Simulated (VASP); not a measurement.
# Cr2TeSe (P-6m2) in VASP: reference runs, part 2 of 2

VASP 6.6.1.

## Step 4: Equation of state, PBE, collinear spin, ferromagnetic start, 20.24 Å³/atom (volume scaled by 0.94)

The input, INCAR:

```
  PREC = Accurate
  ENCUT = 520
  EDIFF = 1E-7
  ISMEAR = -1
  SIGMA = 0.05
  LREAL = F
  LASPH = T
  NELM = 100
  ALGO = Normal
  ISIF = 2
  LWAVE = F
  LCHARG = F
  ISPIN = 2
  MAGMOM = 0 0 3 3
  LORBIT = 11
  LMAXMIX = 4
  GGA = PE
  NBANDS = 30
```

The input, KPOINTS:

```
Automatic mesh
0
Gamma
  8 8 4
```

The input, POSCAR:

```
Cr2TeSe
1.0
    3.8805222976      0.0000000000      0.0000000000
   -1.9402611488      3.3606308898      0.0000000000
    0.0000000000      0.0000000000      6.2083963502
Te Se Cr
1 1 2
Direct
    0.0000000000      0.0000000000      0.5000000000
    0.3333333333      0.6666666667      0.0000000000
    0.6666666667      0.3333333333      0.7622540000
    0.6666666667      0.3333333333      0.2377460000
```

Launch:

```sh
> cat potpaw_PBE.64/Te/POTCAR potpaw_PBE.64/Se/POTCAR potpaw_PBE.64/Cr_pv/POTCAR > POTCAR
> mpirun -np 1 vasp_std > vasp.out
```

Run time: 2.5 min. Hardware: 1 thread of Intel Xeon 6975P-C (Granite Rapids), shared host; peak memory 0.3 GiB.

It converged, with:

```yaml
Free_energy: -26.2253 eV
Pressure: 2.3 GPa
Largest_force: 0.008 eV/Å
Band_gap_on_the_k_mesh: none (metal or under the smearing width)
Net_moment: 7.51 μB per cell
Site_moments: Te -0.11; Se -0.06; Cr +3.52 μB
Valence_electrons_inside_the_program's_atomic_spheres: Te 3.48; Se 3.86; Cr 10.58
```

Caveat: only a ferromagnetic start was run, and an antiferromagnetic order may lie lower in energy.

## Step 5: Equation of state, PBE, collinear spin, ferromagnetic start, 20.67 Å³/atom (volume scaled by 0.96)

The input, INCAR:

```
SYSTEM = Cr2TeSe
PREC = Accurate ; ENCUT = 520
EDIFF = 1E-7 ; ISMEAR = -1
SIGMA = 0.05 ; LREAL = .False.
LASPH = .True. ; NELM = 150
ALGO = Normal ; ISIF = 2
LWAVE = .False. ; LCHARG = .False.
ISPIN = 2 ; MAGMOM = 0 0 3 3
LORBIT = 11 ; LMAXMIX = 4
GGA = PE ; NBANDS = 30
```

The input, KPOINTS:

```
Automatic mesh
0
Gamma
  8 8 4
  0 0 0
```

The input, POSCAR:

```
Cr2TeSe
1.0
    3.9078508198      0.0000000000      0.0000000000
   -1.9539254099      3.3842980842      0.0000000000
    0.0000000000      0.0000000000      6.2521188918
Te Se Cr
1 1 2
Direct
    0.0000000000      0.0000000000      0.5000000000
    0.3333333333      0.6666666667      0.0000000000
    0.6666666667      0.3333333333      0.7622540000
    0.6666666667      0.3333333333      0.2377460000
```

Launch:

```sh
> cat potpaw_PBE.64/Te/POTCAR potpaw_PBE.64/Se/POTCAR potpaw_PBE.64/Cr_pv/POTCAR > POTCAR
> mpirun -np 1 vasp_std > vasp.out
```

Wall time 2.5 min (1 thread of Intel Xeon 6975P-C (Granite Rapids), shared host); peak memory 0.3 GiB.

The run converged. Its results:

```yaml
Free_energy: -26.2454 eV
Pressure: 1.3 GPa
Largest_force: 0.007 eV/Å
Band_gap_on_the_k_mesh: none (metal or under the smearing width)
Net_moment: 7.67 μB per cell
Site_moments: Te -0.12; Se -0.07; Cr +3.59 μB
Valence_electrons_inside_the_program's_atomic_spheres: Te 3.47; Se 3.85; Cr 10.56
```

Caveat: only a ferromagnetic start was run, and an antiferromagnetic order may lie lower in energy.

## Step 6: Equation of state, PBE, collinear spin, ferromagnetic start, 21.10 Å³/atom (volume scaled by 0.98)

The input, INCAR:

```
PREC = Accurate
ENCUT = 520
EDIFF = 1E-7
ISMEAR = -1
SIGMA = 0.05
LREAL = False
LASPH = True
NELM = 100
ALGO = Normal
ISIF = 2
LWAVE = False
LCHARG = False
ISPIN = 2
MAGMOM = 0 0 3 3
LORBIT = 11
LMAXMIX = 4
GGA = PE
NBANDS = 30
```

The input, KPOINTS:

```
regular mesh
0
Gamma
  8 8 4
```

The input, POSCAR:

```
Cr2TeSe
1.0
    3.9348023668      0.0000000000      0.0000000000
   -1.9674011834      3.4076388086      0.0000000000
    0.0000000000      0.0000000000      6.2952383157
Te Se Cr
1 1 2
Direct
    0.0000000000      0.0000000000      0.5000000000
    0.3333333333      0.6666666667      0.0000000000
    0.6666666667      0.3333333333      0.7622540000
    0.6666666667      0.3333333333      0.2377460000
```

Potentials or basis: VASP PAW PBE potentials, release 64 (Te, Se, Cr_pv).

Launch:

```sh
> cat potpaw_PBE.64/Te/POTCAR potpaw_PBE.64/Se/POTCAR potpaw_PBE.64/Cr_pv/POTCAR > POTCAR
> mpirun -np 1 vasp_std > vasp.out
```

Run time: 2 min. Hardware: 1 thread of Intel Xeon 6975P-C (Granite Rapids), shared host; peak memory 0.3 GiB.

It converged, with:

- Free energy: -26.2540 eV
- Pressure: 0.2 GPa
- Largest force: 0.005 eV/Å
- Band gap on the k mesh: none (metal or under the smearing width)
- Net moment: 7.77 μB per cell
- Site moments: Te -0.12; Se -0.07; Cr +3.63 μB
- Valence electrons inside the program's atomic spheres: Te 3.46; Se 3.84; Cr 10.54

Caveat: only a ferromagnetic start was run, and an antiferromagnetic order may lie lower in energy.

## Step 7: Equation of state, PBE, collinear spin, ferromagnetic start, 21.96 Å³/atom (volume scaled by 1.02)

The input, INCAR:

```
SYSTEM = Cr2TeSe
PREC = Accurate
ENCUT = 520
EDIFF = 1E-7
ISMEAR = -1
SIGMA = 0.05
LREAL = .False.
LASPH = .True.
NELM = 100
ALGO = Normal
ISIF = 2
LWAVE = .False.
LCHARG = .False.
ISPIN = 2
MAGMOM = 0 0 3 3
LORBIT = 11
LMAXMIX = 4
GGA = PE
NBANDS = 30
```

The input, KPOINTS:

```
Automatic mesh
0
Gamma
  8 8 4
  0 0 0
```

The input, POSCAR:

```
Cr2TeSe
1.0
    3.9876248091      0.0000000000      0.0000000000
   -1.9938124045      3.4533843855      0.0000000000
    0.0000000000      0.0000000000      6.3797482431
Te Se Cr
1 1 2
Direct
    0.0000000000      0.0000000000      0.5000000000
    0.3333333333      0.6666666667      0.0000000000
    0.6666666667      0.3333333333      0.7622540000
    0.6666666667      0.3333333333      0.2377460000
```

Launch:

```sh
> cat potpaw_PBE.64/Te/POTCAR potpaw_PBE.64/Se/POTCAR potpaw_PBE.64/Cr_pv/POTCAR > POTCAR
> mpirun -np 1 vasp_std > vasp.out
```

It took 2.4 min on 1 thread of Intel Xeon 6975P-C (Granite Rapids), shared host; peak memory 0.31 GiB.

It converged, with:

```yaml
Free_energy: -26.2373 eV
Pressure: -1.8 GPa
Band_gap_on_the_k_mesh: none (metal or under the smearing width)
Net_moment: 7.92 μB per cell
Site_moments: Te -0.13; Se -0.09; Cr +3.70 μB
Valence_electrons_inside_the_program's_atomic_spheres: Te 3.44; Se 3.83; Cr 10.50
```

Caveat: only a ferromagnetic start was run, and an antiferromagnetic order may lie lower in energy.

## Step 8: Equation of state, PBE, collinear spin, ferromagnetic start, 22.39 Å³/atom (volume scaled by 1.04)

The input, INCAR:

```
SYSTEM = Cr2TeSe
PREC     = Accurate       ! precision mode
ENCUT    = 520            ! plane-wave cutoff, eV
EDIFF    = 1E-7           ! SCF threshold, eV
ISMEAR   = -1             ! smearing method
SIGMA    = 0.05           ! smearing width, eV
LREAL    = .False.        ! projectors in reciprocal space
LASPH    = .True.         ! aspherical terms in the spheres
NELM     = 100            ! most SCF steps
ALGO     = Normal         ! electronic algorithm
ISIF     = 2              ! what is computed and relaxed
LWAVE    = .False.        ! write WAVECAR
LCHARG   = .False.        ! write CHGCAR
ISPIN    = 2              ! spin polarisation
MAGMOM   = 0 0 3 3        ! initial moments
LORBIT   = 11             ! projections on sites
LMAXMIX  = 4              ! l up to which the mixer works
GGA      = PE             ! functional
NBANDS   = 30             ! bands
```

The input, KPOINTS:

```
regular mesh
0
Gamma
  8 8 4
  0 0 0
```

The input, POSCAR:

```
Cr2TeSe
1.0
    4.0135192022      0.0000000000      0.0000000000
   -2.0067596011      3.4758095878      0.0000000000
    0.0000000000      0.0000000000      6.4211763405
Te Se Cr
1 1 2
Direct
    0.0000000000      0.0000000000      0.5000000000
    0.3333333333      0.6666666667      0.0000000000
    0.6666666667      0.3333333333      0.7622540000
    0.6666666667      0.3333333333      0.2377460000
```

Launch:

```sh
> cat potpaw_PBE.64/Te/POTCAR potpaw_PBE.64/Se/POTCAR potpaw_PBE.64/Cr_pv/POTCAR > POTCAR
> mpirun -np 1 vasp_std > vasp.out
```

It took 2.3 min on 1 thread of Intel Xeon 6975P-C (Granite Rapids), shared host; peak memory 0.31 GiB.

The run converged. Its results:

```yaml
Free_energy: -26.2122 eV
Pressure: -2.8 GPa
Band_gap_on_the_k_mesh: none (metal or under the smearing width)
Net_moment: 7.95 μB per cell
Site_moments: Te -0.14; Se -0.09; Cr +3.72 μB
Valence_electrons_inside_the_program's_atomic_spheres: Te 3.43; Se 3.82; Cr 10.48
```

Caveat: only a ferromagnetic start was run, and an antiferromagnetic order may lie lower in energy.

## Step 9: Equation of state, PBE, collinear spin, ferromagnetic start, 22.82 Å³/atom (volume scaled by 1.06)

The input, INCAR:

```
SYSTEM = Cr2TeSe
PREC = Accurate
ENCUT = 520
EDIFF = 1E-7
ISMEAR = -1
SIGMA = 0.05
LREAL = .False.
LASPH = .True.
NELM = 150
ALGO = Normal
ISIF = 2
LWAVE = .False.
LCHARG = .False.
ISPIN = 2
MAGMOM = 0 0 3 3
LORBIT = 11
LMAXMIX = 4
GGA = PE
NBANDS = 30
```

The input, KPOINTS:

```
Automatic mesh
0
Gamma
  8 8 4
  0 0 0
```

The input, POSCAR:

```
Cr2TeSe
1.0
    4.0390837081      0.0000000000      0.0000000000
   -2.0195418540      3.4979490993      0.0000000000
    0.0000000000      0.0000000000      6.4620766556
Te Se Cr
1 1 2
Direct
    0.0000000000      0.0000000000      0.5000000000
    0.3333333333      0.6666666667      0.0000000000
    0.6666666667      0.3333333333      0.7622540000
    0.6666666667      0.3333333333      0.2377460000
```

Potentials or basis: VASP PAW PBE potentials, release 64 (Te, Se, Cr_pv).

Launch:

```sh
> cat potpaw_PBE.64/Te/POTCAR potpaw_PBE.64/Se/POTCAR potpaw_PBE.64/Cr_pv/POTCAR > POTCAR
> mpirun -np 1 vasp_std > vasp.out
```

Wall time 2.5 min (1 thread of Intel Xeon 6975P-C (Granite Rapids), shared host); peak memory 0.31 GiB.

The run converged. Its results:

| Item | Value |
| --- | --- |
| Free energy | -26.1767 eV |
| Pressure | -3.8 GPa |
| Band gap on the k mesh | none (metal or under the smearing width) |
| Net moment | 7.98 μB per cell |
| Site moments | Te -0.14; Se -0.10; Cr +3.74 μB |
| Valence electrons inside the program's atomic spheres | Te 3.42; Se 3.81; Cr 10.47 |

Caveat: only a ferromagnetic start was run, and an antiferromagnetic order may lie lower in energy.

## Step 10: Equation of state, PBE, collinear spin, ferromagnetic start

Potentials or basis: VASP PAW PBE potentials, release 64 (Te, Se, Cr_pv).

This step only gathers the single runs of the series.

Results:

```yaml
Equilibrium_volume: "21.21 Å³/atom (rough: see the caveat)"
Bulk_modulus_at_fixed_shape_and_positions: 52 GPa (rough)
```

Energy against volume, from the lowest point:
```csv
volume (Å³/atom),energy (meV/atom)
20.241,7.17
20.672,2.14
21.102,0.00
21.533,0.70
21.964,4.18
22.394,10.44
22.825,19.32
```

Caveat: the fit is doubtful: noisy points or a state that changes with volume; the cell was scaled at fixed shape and fractional positions, which overstates the stiffness of a crystal with free parameters, most of all of layers and chains. Spin-orbit coupling is left out, which matters for the levels of Te.

## Step 11: Overview

| task | cell | gap on the mesh (eV) | pressure (GPa) | moment (μB) |
| --- | --- | --- | --- | --- |
| single point | as given | none | -0.8 | 7.86 |
| single point | atoms moved at random, drawn with an rms of 0.05 Å | none | -0.7 | 7.86 |
| equation of state | as given | - | - | - |

Alike in all rows: level PBE; potentials or basis VASP PAW PBE potentials, release 64 (Te, Se, Cr_pv); spin collinear, ferromagnetic start; k mesh 8 × 8 × 4; cutoff (eV) 520; smearing fermi-dirac 0.05 eV.

Caveats: only a ferromagnetic start was run, and an antiferromagnetic order may lie lower in energy (some runs); the fit is doubtful: noisy points or a state that changes with volume (some runs); the cell was scaled at fixed shape and fractional positions, which overstates the stiffness of a crystal with free parameters, most of all of layers and chains (some runs).

Total energies depend on the potentials used, so only differences within one code and one set of settings carry meaning.
